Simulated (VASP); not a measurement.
# YCo5: cell size against the level of theory, part 2 of 3

How close do the usual functionals, with and without dispersion, come to the cell of YCo5? The start is a cell from a database of measured crystal structures.

VASP 6.6.1, plane waves and PAW; the level of theory is named at each step.

Still holding for the runs below: The magnetic state follows from one typed start and may not be the lowest. The k-mesh is coarse for a metal.

So far. Step 2 (Relaxation with PBEsol): It ends with forces that vanish by symmetry and a pressure of 0.04 GPa. The volume lies -5.4 % from that of the database's start, which holds the thermal and zero-point expansion of its experiment. The conventional cell has a = 4.843 and c = 3.878 Å. The largest moment is 1.48 μB.

## Step 3: Relaxation with LDA

This step: LDA, spin-polarised from a ferromagnetic start; plane waves and PAW (Y_sv, Co) (VASP 6.6.1).

LDA, the lowest rung, knows the local density alone.

File INCAR:

```
SYSTEM = YCo5
PREC = Accurate
ENCUT = 520
EDIFF = 1E-06
NELM = 100
ISMEAR = -1
SIGMA = 0.05
LREAL = .FALSE.
ALGO = Normal
GGA = CA
NBANDS = 43
ISPIN = 2
MAGMOM = 0 2 2 2 2 2
LASPH = .TRUE.
LMAXMIX = 4
LORBIT = 11
LWAVE = .FALSE.
LCHARG = .FALSE.
KPAR = 2
IBRION = 2
NSW = 60
ISIF = 3
EDIFFG = -0.01
```

File POSCAR:

```
YCo5
1.0
    4.9140000000      0.0000000000      0.0000000000
   -2.4570000000      4.2556488342      0.0000000000
    0.0000000000      0.0000000000      3.9820000000
Y Co
1 5
Direct
    0.0000000000      0.0000000000      0.0000000000
    0.3333333333      0.6666666667      0.0000000000
    0.6666666667      0.3333333333      0.0000000000
    0.5000000000      0.0000000000      0.5000000000
    0.5000000000      0.5000000000      0.5000000000
    0.0000000000      0.5000000000      0.5000000000
```

File KPOINTS:

```
Automatic mesh
0
Gamma
5 5 6
0 0 0
```

The projector-augmented-wave data sets are Y_sv and Co (PBE family, release 64).

Launch:

```sh
mpirun -np 2 vasp_std
```

Log:

```text
[banner, memory and clock lines left out]
running    2 mpi-ranks, on    1 nodes
 distrk:  each k-point on    1 cores,    2 groups
 distr:  one band on    1 cores,    1 groups

 POSCAR found type information on POSCAR Y Co
 POSCAR found :  2 types and       6 ions
 [... a notice as in an earlier step ...]

 LDA part: xc-table for (Slater(with rela. corr.)+CA(PZ))
 , standard interpolation
 POSCAR, INCAR and KPOINTS ok, starting setup
 FFT: planning ... GRIDC
 FFT: planning ... GRID_SOFT
 FFT: planning ... GRID
 WAVECAR not read
 entering main loop
       N       E                     dE             d eps       ncg     rms          rms(c)
DAV:   1     0.428196967399E+03    0.42820E+03   -0.24530E+04  3440   0.164E+03
DAV:   2    -0.193125576362E+02   -0.44751E+03   -0.42366E+03  3440   0.363E+02
DAV:   3    -0.540266216536E+02   -0.34714E+02   -0.31385E+02  3806   0.123E+02
DAV:   4    -0.556446962260E+02   -0.16181E+01   -0.16004E+01  5287   0.219E+01
DAV:   5    -0.556780671700E+02   -0.33371E-01   -0.33329E-01  4647   0.272E+00    0.537E+01
DAV:   6    -0.599481600310E+02   -0.42701E+01   -0.83056E+01  3941   0.110E+02    0.374E+01
DAV:   7    -0.631320248667E+02   -0.31839E+01   -0.59564E+01  4026   0.141E+02    0.461E+01
DAV:   8    -0.481384595908E+02    0.14994E+02   -0.22200E+01  4604   0.705E+01    0.174E+01
DAV:   9    -0.481534571216E+02   -0.14998E-01   -0.36737E+00  4267   0.188E+01    0.151E+01
DAV:  10    -0.479733283935E+02    0.18013E+00   -0.12757E+00  4372   0.155E+01    0.788E+00
DAV:  11    -0.480011111054E+02   -0.27783E-01   -0.49797E-01  4275   0.915E+00    0.515E+00
DAV:  12    -0.480454641026E+02   -0.44353E-01   -0.11274E-01  4135   0.527E+00    0.257E+00
DAV:  13    -0.480685274417E+02   -0.23063E-01   -0.58338E-02  4882   0.302E+00    0.162E+00
DAV:  14    -0.480647571314E+02    0.37703E-02   -0.13832E-02  4265   0.104E+00    0.839E-01
DAV:  15    -0.480644442344E+02    0.31290E-03   -0.34467E-03  4614   0.631E-01    0.215E-01
DAV:  16    -0.480647524267E+02   -0.30819E-03   -0.10260E-03  4410   0.338E-01    0.279E-01
DAV:  17    -0.480646277812E+02    0.12465E-03   -0.13692E-04  4922   0.189E-01    0.134E-01
DAV:  18    -0.480645791444E+02    0.48637E-04   -0.52853E-05  5533   0.116E-01    0.434E-02
DAV:  19    -0.480645832403E+02   -0.40959E-05   -0.23474E-05  4799   0.624E-02    0.188E-02
DAV:  20    -0.480645827327E+02    0.50766E-06   -0.25769E-06  2746   0.244E-02
   1 F= -.48064583E+02 E0= -.48020063E+02  d E =-.480646E+02  mag=     6.8821
 curvature:   0.00 expect dE= 0.000E+00 dE for cont linesearch  0.000E+00
 trial: gam= 0.00000 g(F)=  0.169E-47 g(S)=  0.133E+01 ort = 0.000E+00 (trialstep = 0.100E+01)
 search vector abs. value=  0.133E+01
 bond charge predicted
       N       E                     dE             d eps       ncg     rms          rms(c)
DAV:   1    -0.733977966344E+02   -0.25333E+02   -0.30690E+02  4200   0.158E+02    0.584E+01
DAV:   2    -0.680681352650E+02    0.53297E+01   -0.17608E+02  3969   0.171E+02    0.503E+01
DAV:   3    -0.542809323551E+02    0.13787E+02   -0.83906E+01  3960   0.121E+02    0.315E+01
DAV:   4    -0.494622833286E+02    0.48186E+01   -0.24604E+01  4190   0.842E+01    0.154E+01
DAV:   5    -0.483989982127E+02    0.10633E+01   -0.53935E+00  5684   0.263E+01    0.107E+01
DAV:   6    -0.482315726673E+02    0.16743E+00   -0.73470E-01  5128   0.901E+00    0.736E+00
DAV:   7    -0.482067666566E+02    0.24806E-01   -0.18698E-01  5814   0.250E+00    0.406E+00
DAV:   8    -0.481997241069E+02    0.70425E-02   -0.98780E-02  6272   0.171E+00    0.152E+00
DAV:   9    -0.482032613085E+02   -0.35372E-02   -0.13394E-02  5660   0.786E-01    0.101E+00
DAV:  10    -0.482041976726E+02   -0.93636E-03   -0.26316E-03  5691   0.367E-01    0.660E-01
DAV:  11    -0.482047334973E+02   -0.53582E-03   -0.19999E-03  5833   0.313E-01    0.225E-01
DAV:  12    -0.482047554490E+02   -0.21952E-04   -0.55967E-04  5283   0.225E-01    0.825E-02
DAV:  13    -0.482047838808E+02   -0.28432E-04   -0.11376E-04  4773   0.852E-02    0.637E-02
DAV:  14    -0.482047971198E+02   -0.13239E-04   -0.36216E-05  4999   0.613E-02    0.333E-02
DAV:  15    -0.482048021014E+02   -0.49816E-05   -0.20580E-05  4720   0.444E-02    0.207E-02
DAV:  16    -0.482048032812E+02   -0.11798E-05   -0.53902E-06  3981   0.196E-02    0.996E-03
DAV:  17    -0.482048035155E+02   -0.23434E-06   -0.11427E-06  2224   0.144E-02
   2 F= -.48204804E+02 E0= -.48162876E+02  d E =-.140221E+00  mag=     2.5044
[...]
3 F= -.48435195E+02 E0= -.48385733E+02  d E =-.370612E+00  mag=     5.5002
[...]
4 F= -.48435398E+02 E0= -.48386159E+02  d E =-.370816E+00  mag=     5.5604
[...]
5 F= -.48435879E+02 E0= -.48386524E+02  d E =-.480609E-03  mag=     5.5509
[...]
6 F= -.48435956E+02 E0= -.48386533E+02  d E =-.558002E-03  mag=     5.5453
[...]
7 F= -.48435940E+02 E0= -.48386405E+02  d E =-.541985E-03  mag=     5.5360
 curvature:   0.35 expect dE= 0.283E-04 dE for cont linesearch  0.129E-04
 ZBRENT: bracketing found
 ZBRENT: interpolating
 opt :   1.6215  next Energy=   -48.435981 (dE=-0.583E-03)
 bond charge predicted
       N       E                     dE             d eps       ncg     rms          rms(c)
DAV:   1    -0.484362372155E+02   -0.29633E-03   -0.91118E-03  3572   0.517E-01    0.156E-01
DAV:   2    -0.484361905946E+02    0.46621E-04   -0.90567E-04  4190   0.403E-01    0.212E-01
DAV:   3    -0.484364270157E+02   -0.23642E-03   -0.14837E-03  4034   0.688E-01    0.361E-01
DAV:   4    -0.484360043962E+02    0.42262E-03   -0.67470E-04  4039   0.471E-01    0.467E-02
DAV:   5    -0.484359834349E+02    0.20961E-04   -0.66771E-05  4265   0.550E-02    0.375E-02
DAV:   6    -0.484359771948E+02    0.62400E-05   -0.13405E-05  4161   0.455E-02    0.104E-02
DAV:   7    -0.484359769361E+02    0.25873E-06   -0.25174E-06  2396   0.118E-02
   8 F= -.48435977E+02 E0= -.48386465E+02  d E =-.578617E-03  mag=     5.5366
 curvature:  -0.66 expect dE=-0.164E-04 dE for cont linesearch -0.783E-06
 trial: gam= 0.11304 g(F)=  0.117E-47 g(S)=  0.249E-04 ort =-0.280E-04 (trialstep = 0.105E+01)
 search vector abs. value=  0.270E-04
 reached required accuracy - stopping structural energy minimisation
```

Run time: 4.8 min. Hardware: 2 MPI ranks of Intel Xeon 6975P-C (Granite Rapids), shared host; peak memory 0.54 GiB; 9.1 min of CPU time.

From OUTCAR (step 3):

```text
The static configuration has the point symmetry D_6h.

 Found     20 irreducible k-points:

   NELECT =      56.0000    total number of electrons

 E-fermi :   8.4692

 spin component 1
 k-point     1 :       0.0000    0.0000    0.0000
  band No.  band energies     occupation
    ...
     23       7.2931      1.00000
     24       7.2931      1.00000
     25       7.3266      1.00000
     26       7.5834      1.00000
     27       7.5834      1.00000
     28       8.5956      0.07389
     29       8.5956      0.07389
     30       8.6101      0.05631
     31       9.9839      0.00000
     32      10.1487      0.00000
    ...

 k-point     2 :       0.2000    0.0000    0.0000
  band No.  band energies     occupation
    ...
     26       7.5229      1.00000
     27       7.5252      1.00000
     28       7.9496      0.99997
     29       8.1490      0.99835
     30       8.4291      0.69017
     31       8.5955      0.07400
     32       9.8225      0.00000
     33      10.1344      0.00000
     34      10.5754      0.00000
     35      11.7066      0.00000
    ...

 k-point     3 :       0.4000    0.0000    0.0000
  band No.  band energies     occupation
    ...
     26       7.2845      1.00000
     27       7.4133      1.00000
     28       7.4339      1.00000
     29       7.5180      1.00000
     30       7.6494      1.00000
     31       8.5957      0.07382
     32       8.9782      0.00004
     33      10.3584      0.00000
     34      10.8272      0.00000
     35      11.5425      0.00000
    ...

 k-point     4 :       0.2000    0.2000    0.0000
  band No.  band energies     occupation
    ...
     26       7.3797      1.00000
     27       7.3963      1.00000
     28       7.4422      1.00000
     29       7.5661      1.00000
     30       8.0652      0.99969
     31       8.5941      0.07605
     32       8.6422      0.03048
     33      10.4569      0.00000
     34      10.8812      0.00000
     35      11.7392      0.00000
    ...

  Total        0.0240637      0.0240637      0.0440681      0.0000000      0.0000000     -0.0000000
  in kB        0.5120283      0.5120283      0.9376824      0.0000000      0.0000000     -0.0000000
  external PRESSURE =       0.6539130 kB  Pullay stress =       0.0000000 kB

  energy-cutoff  :      520.00
  volume of cell :       75.30
      direct lattice vectors                 reciprocal lattice vectors
     4.770778974  0.000000000 -0.000000000     0.209609375  0.121018029 -0.000000000
    -2.385389487  4.131615787 -0.000000000    -0.000000000  0.242036058 -0.000000000
     0.000000000  0.000000000  3.820055475     0.000000000  0.000000000  0.261776303

 POSITION                                       TOTAL-FORCE (eV/Angst)
 -----------------------------------------------------------------------------------
      0.00000      0.00000     -0.00000         0.000000      0.000000      0.000000
     -0.00000      2.75441     -0.00000        -0.000000     -0.000000     -0.000000
      2.38539      1.37721     -0.00000         0.000000      0.000000      0.000000
      2.38539      0.00000      1.91003         0.000000     -0.000000      0.000000
      1.19269      2.06581      1.91003         0.000000     -0.000000      0.000000
     -1.19269      2.06581      1.91003         0.000000      0.000000      0.000000
 -----------------------------------------------------------------------------------
    total drift:                               -0.000000     -0.000000     -0.000000

  FREE ENERGIE OF THE ION-ELECTRON SYSTEM (eV)
  ---------------------------------------------------
  free  energy   TOTEN  =       -48.4359769361 eV

  energy  without entropy=      -48.3369528192  energy(sigma->0) =      -48.38646488

 total charge
# of ion       s       p       d       f       tot
--------------------------------------------------
    1        2.243   6.500   1.177   0.069   9.989
    2        0.544   0.524   7.361   0.000   8.428
    3        0.544   0.524   7.361   0.000   8.428
    4        0.549   0.541   7.331   0.000   8.422
    5        0.549   0.541   7.331   0.000   8.422
    6        0.549   0.541   7.331   0.000   8.422
--------------------------------------------------
tot          4.979   9.171  37.892   0.069  52.111

 magnetization (x)
# of ion       s       p       d       f       tot
--------------------------------------------------
    1       -0.013  -0.046  -0.130   0.000  -0.189
    2        0.005  -0.021   1.205   0.000   1.190
    3        0.005  -0.021   1.205   0.000   1.190
    4       -0.005  -0.019   1.147   0.000   1.123
    5       -0.005  -0.019   1.147   0.000   1.123
    6       -0.005  -0.019   1.147   0.000   1.123
--------------------------------------------------
tot         -0.017  -0.144   5.721   0.000   5.560

[... 8 parts as in an earlier step ...]

[... 9 further parts left out ...]
```

The PAW data sets were made with PBE, though LDA sets exist; this is a small mismatch. After so large a change of volume the plane waves of the start cell no longer fit, so the final stress carries a basis-set error.

Relaxation path:

| step | energy less that of the first step (eV) | largest force (eV/Å) | pressure (GPa) | volume (Å³) |
| --- | --- | --- | --- | --- |
| 1 | 0.0000 | 0.0000 | -14.22 | 83.27 |
| 2 | -0.1402 | 0.0000 | 15.45 | 69.29 |
| 3 | -0.3706 | 0.0000 | 0.30 | 75.10 |
| 4 | -0.3708 | 0.0000 | -0.04 | 75.26 |
| 5 | -0.3713 | 0.0000 | 0.00 | 75.28 |
| 6 | -0.3714 | 0.0000 | -0.02 | 75.29 |
| 7 | -0.3714 | 0.0000 | -0.10 | 75.31 |
| 8 | -0.3714 | 0.0000 | 0.07 | 75.30 |

| conventional cell, symmetrised | before | after | change |
| --- | --- | --- | --- |
| a (Å) | 4.914 | 4.771 | -2.9 % |
| b (Å) | 4.914 | 4.771 | -2.9 % |
| c (Å) | 3.982 | 3.820 | -4.1 % |
| volume (Å³/atom) | 13.88 | 12.55 | -9.6 % |

The relaxed structure:

```
Y Co
1.0
     4.77078    0.00000    0.00000
    -2.38539    4.13162    0.00000
     0.00000    0.00000    3.82006
Y Co
1 5
Cartesian
  0.0000 0.0000 0.0000
  0.0000 2.7544 0.0000
  2.3854 1.3772 0.0000
  2.3854 0.0000 1.9100
  1.1927 2.0658 1.9100
  -1.1927 2.0658 1.9100
```

This step gave:

| Property | Result |
| --- | --- |
| free energy (TOTEN) | -48.44 eV |
| energy at zero smearing | -48.39 eV |
| Fermi energy | 8.469 eV |
| pressure | 0.06539 GPa |
| moment of the cell, from the last line of the log | 5.537 μB |
| SCF cycles over all ionic steps | 105 |

Spin moment in the PAW sphere by atom:

| atom | spin moment in the PAW sphere (μB) |
| --- | --- |
| Y1 | -0.19 |
| Co2 | 1.19 |
| Co3 | 1.19 |
| Co4 | 1.12 |
| Co5 | 1.12 |
| Co6 | 1.12 |

It ends at 12.55 Å³/atom, -9.6 % from the start, with 0.07 GPa left. The conventional cell has a = 4.771 and c = 3.820 Å. The largest moment is 1.19 μB.

## Step 4: Relaxation with PBE

This step: PBE, spin-polarised from a ferromagnetic start; plane waves and PAW (Y_sv, Co) (VASP 6.6.1).

PBE, the usual starting point, adds the gradient of the density.

INCAR, as its differences from that of step 3:

```diff
@@ -9,3 +9,3 @@
 ALGO = Normal
-GGA = CA
+GGA = PE
 NBANDS = 43
```

POSCAR is that of step 3.

KPOINTS is that of step 3.

Launch:

```sh
mpirun -np 2 vasp_std
```

Log:

```text
[banner, memory and clock lines left out]
running    2 mpi-ranks, on    1 nodes
[...]
LDA part: xc-table for (Slater+PW92), standard interpolation
 POSCAR, INCAR and KPOINTS ok, starting setup
[...]
entering main loop
       N       E                     dE             d eps       ncg     rms          rms(c)
DAV:   1     0.432908466068E+03    0.43291E+03   -0.24601E+04  3440   0.164E+03
DAV:   2    -0.122671858671E+02   -0.44518E+03   -0.42137E+03  3443   0.363E+02
DAV:   3    -0.466385718450E+02   -0.34371E+02   -0.31033E+02  3806   0.122E+02
DAV:   4    -0.482406510437E+02   -0.16021E+01   -0.15841E+01  5260   0.217E+01
[...]
DAV:  17    -0.423016719221E+02   -0.80057E-05   -0.31986E-05  4886   0.796E-02    0.310E-02
DAV:  18    -0.423016730041E+02   -0.10820E-05   -0.27365E-06  3373   0.290E-02    0.149E-02
DAV:  19    -0.423016725217E+02    0.48244E-06   -0.16663E-06  1996   0.142E-02
   1 F= -.42301673E+02 E0= -.42260806E+02  d E =-.423017E+02  mag=     7.1064
[... from here on, the cycles between the ionic steps are left out ...]
   2 F= -.42307837E+02 E0= -.42268673E+02  d E =-.616464E-02  mag=     7.0367
   3 F= -.42309006E+02 E0= -.42269391E+02  d E =-.733384E-02  mag=     7.0516
   4 F= -.42311107E+02 E0= -.42271582E+02  d E =-.210075E-02  mag=     7.0520
   5 F= -.42311218E+02 E0= -.42271703E+02  d E =-.221147E-02  mag=     7.0524
   6 F= -.42311005E+02 E0= -.42271490E+02  d E =-.199877E-02  mag=     7.0534
   7 F= -.42311217E+02 E0= -.42271705E+02  d E =-.221048E-02  mag=     7.0527
[...]
reached required accuracy - stopping structural energy minimisation
```

The job ended after 4.4 min (2 MPI ranks; peak memory 0.66 GiB).

From OUTCAR (step 4):

```text
  Total       -0.0175059     -0.0175059      0.0476952      0.0000000      0.0000000      0.0000000
  in kB       -0.3396913     -0.3396913      0.9254951      0.0000000      0.0000000      0.0000000
  external PRESSURE =       0.0820375 kB  Pullay stress =       0.0000000 kB

 POSITION                                       TOTAL-FORCE (eV/Angst)
 -----------------------------------------------------------------------------------
      0.00000      0.00000      0.00000        -0.000000     -0.000000      0.000000
     -0.00000      2.84439      0.00000         0.000000      0.000000     -0.000000
      2.46331      1.42219      0.00000         0.000000     -0.000000      0.000000
      2.46331      0.00000      1.96405        -0.000000     -0.000000      0.000000
      1.23166      2.13329      1.96405        -0.000000     -0.000000      0.000000
     -1.23166      2.13329      1.96405        -0.000000      0.000000      0.000000
 -----------------------------------------------------------------------------------
    total drift:                               -0.000000     -0.000000     -0.000000

  FREE ENERGIE OF THE ION-ELECTRON SYSTEM (eV)
  ---------------------------------------------------
  free  energy   TOTEN  =       -42.3112168425 eV

  energy  without entropy=      -42.2321923452  energy(sigma->0) =      -42.27170459

 magnetization (x)
# of ion       s       p       d       f       tot
--------------------------------------------------
    1       -0.016  -0.083  -0.226  -0.003  -0.327
    2        0.002  -0.044   1.541   0.000   1.499
    3        0.002  -0.044   1.541   0.000   1.499
    4       -0.005  -0.038   1.576   0.000   1.533
    5       -0.005  -0.038   1.576   0.000   1.533
    6       -0.005  -0.038   1.576   0.000   1.533
--------------------------------------------------
tot         -0.025  -0.287   7.584  -0.003   7.270

[... 2 parts as in an earlier step ...]

[... 2 further parts left out ...]
[key lines of the parts left out:]
E-fermi :   7.9351
```

Relaxation path:

| step | energy less that of the first step (eV) | largest force (eV/Å) | pressure (GPa) | volume (Å³) |
| --- | --- | --- | --- | --- |
| 1 | 0.0000 | 0.0000 | -1.35 | 83.27 |
| 2 | -0.0062 | 0.0000 | 1.18 | 81.87 |
| 3 | -0.0073 | 0.0000 | 0.52 | 82.26 |
| 4 | -0.0094 | 0.0000 | 0.13 | 82.48 |
| 5 | -0.0095 | 0.0000 | 0.14 | 82.54 |
| 6 | -0.0093 | 0.0000 | -0.06 | 82.64 |
| 7 | -0.0095 | 0.0000 | 0.01 | 82.57 |

| conventional cell, symmetrised | before | after | change |
| --- | --- | --- | --- |
| a (Å) | 4.914 | 4.927 | +0.3 % |
| b (Å) | 4.914 | 4.927 | +0.3 % |
| c (Å) | 3.982 | 3.928 | -1.4 % |
| volume (Å³/atom) | 13.88 | 13.76 | -0.8 % |

Final coordinates:

```
Y Co
1.0
     4.92662    0.00000    0.00000
    -2.46331    4.26658    0.00000
     0.00000    0.00000    3.92809
Y Co
1 5
Direct
  0.00000 0.00000 0.00000
  0.33333 0.66667 0.00000
  0.66667 0.33333 0.00000
  0.50000 0.00000 0.50000
  0.50000 0.50000 0.50000
  0.00000 0.50000 0.50000
```

Spin moment in the PAW sphere by atom:

| atom | spin moment in the PAW sphere (μB) |
| --- | --- |
| Y1 | -0.33 |
| Co2 | 1.50 |
| Co3 | 1.50 |
| Co4 | 1.53 |
| Co5 | 1.53 |
| Co6 | 1.53 |

It ends at 13.76 Å³/atom, -0.8 % from the start, with 0.01 GPa left. The conventional cell has a = 4.927 and c = 3.928 Å. The largest moment is 1.53 μB.

(Continued in part 3 of 3.)

[Lines on the potential files, build, host, timing and source positions are cut from VASP's logs without a mark.]

[Logs are printed without paths, hosts, clocks, repeated set-up lines and the standing remarks that a program may print on its own settings, such as how far it seeks lower states.]

[Hosts, paths, dates, database ids (printed as entryN), source tags and the programs' standing remarks are cut or masked in the printed files.]

[A measured line is paired with the nearest computed mode of its activity, which favours agreement.]

[In band tables of VASP the shares of atoms and orbitals are scaled to a sum of 1 inside the atoms' spheres.]
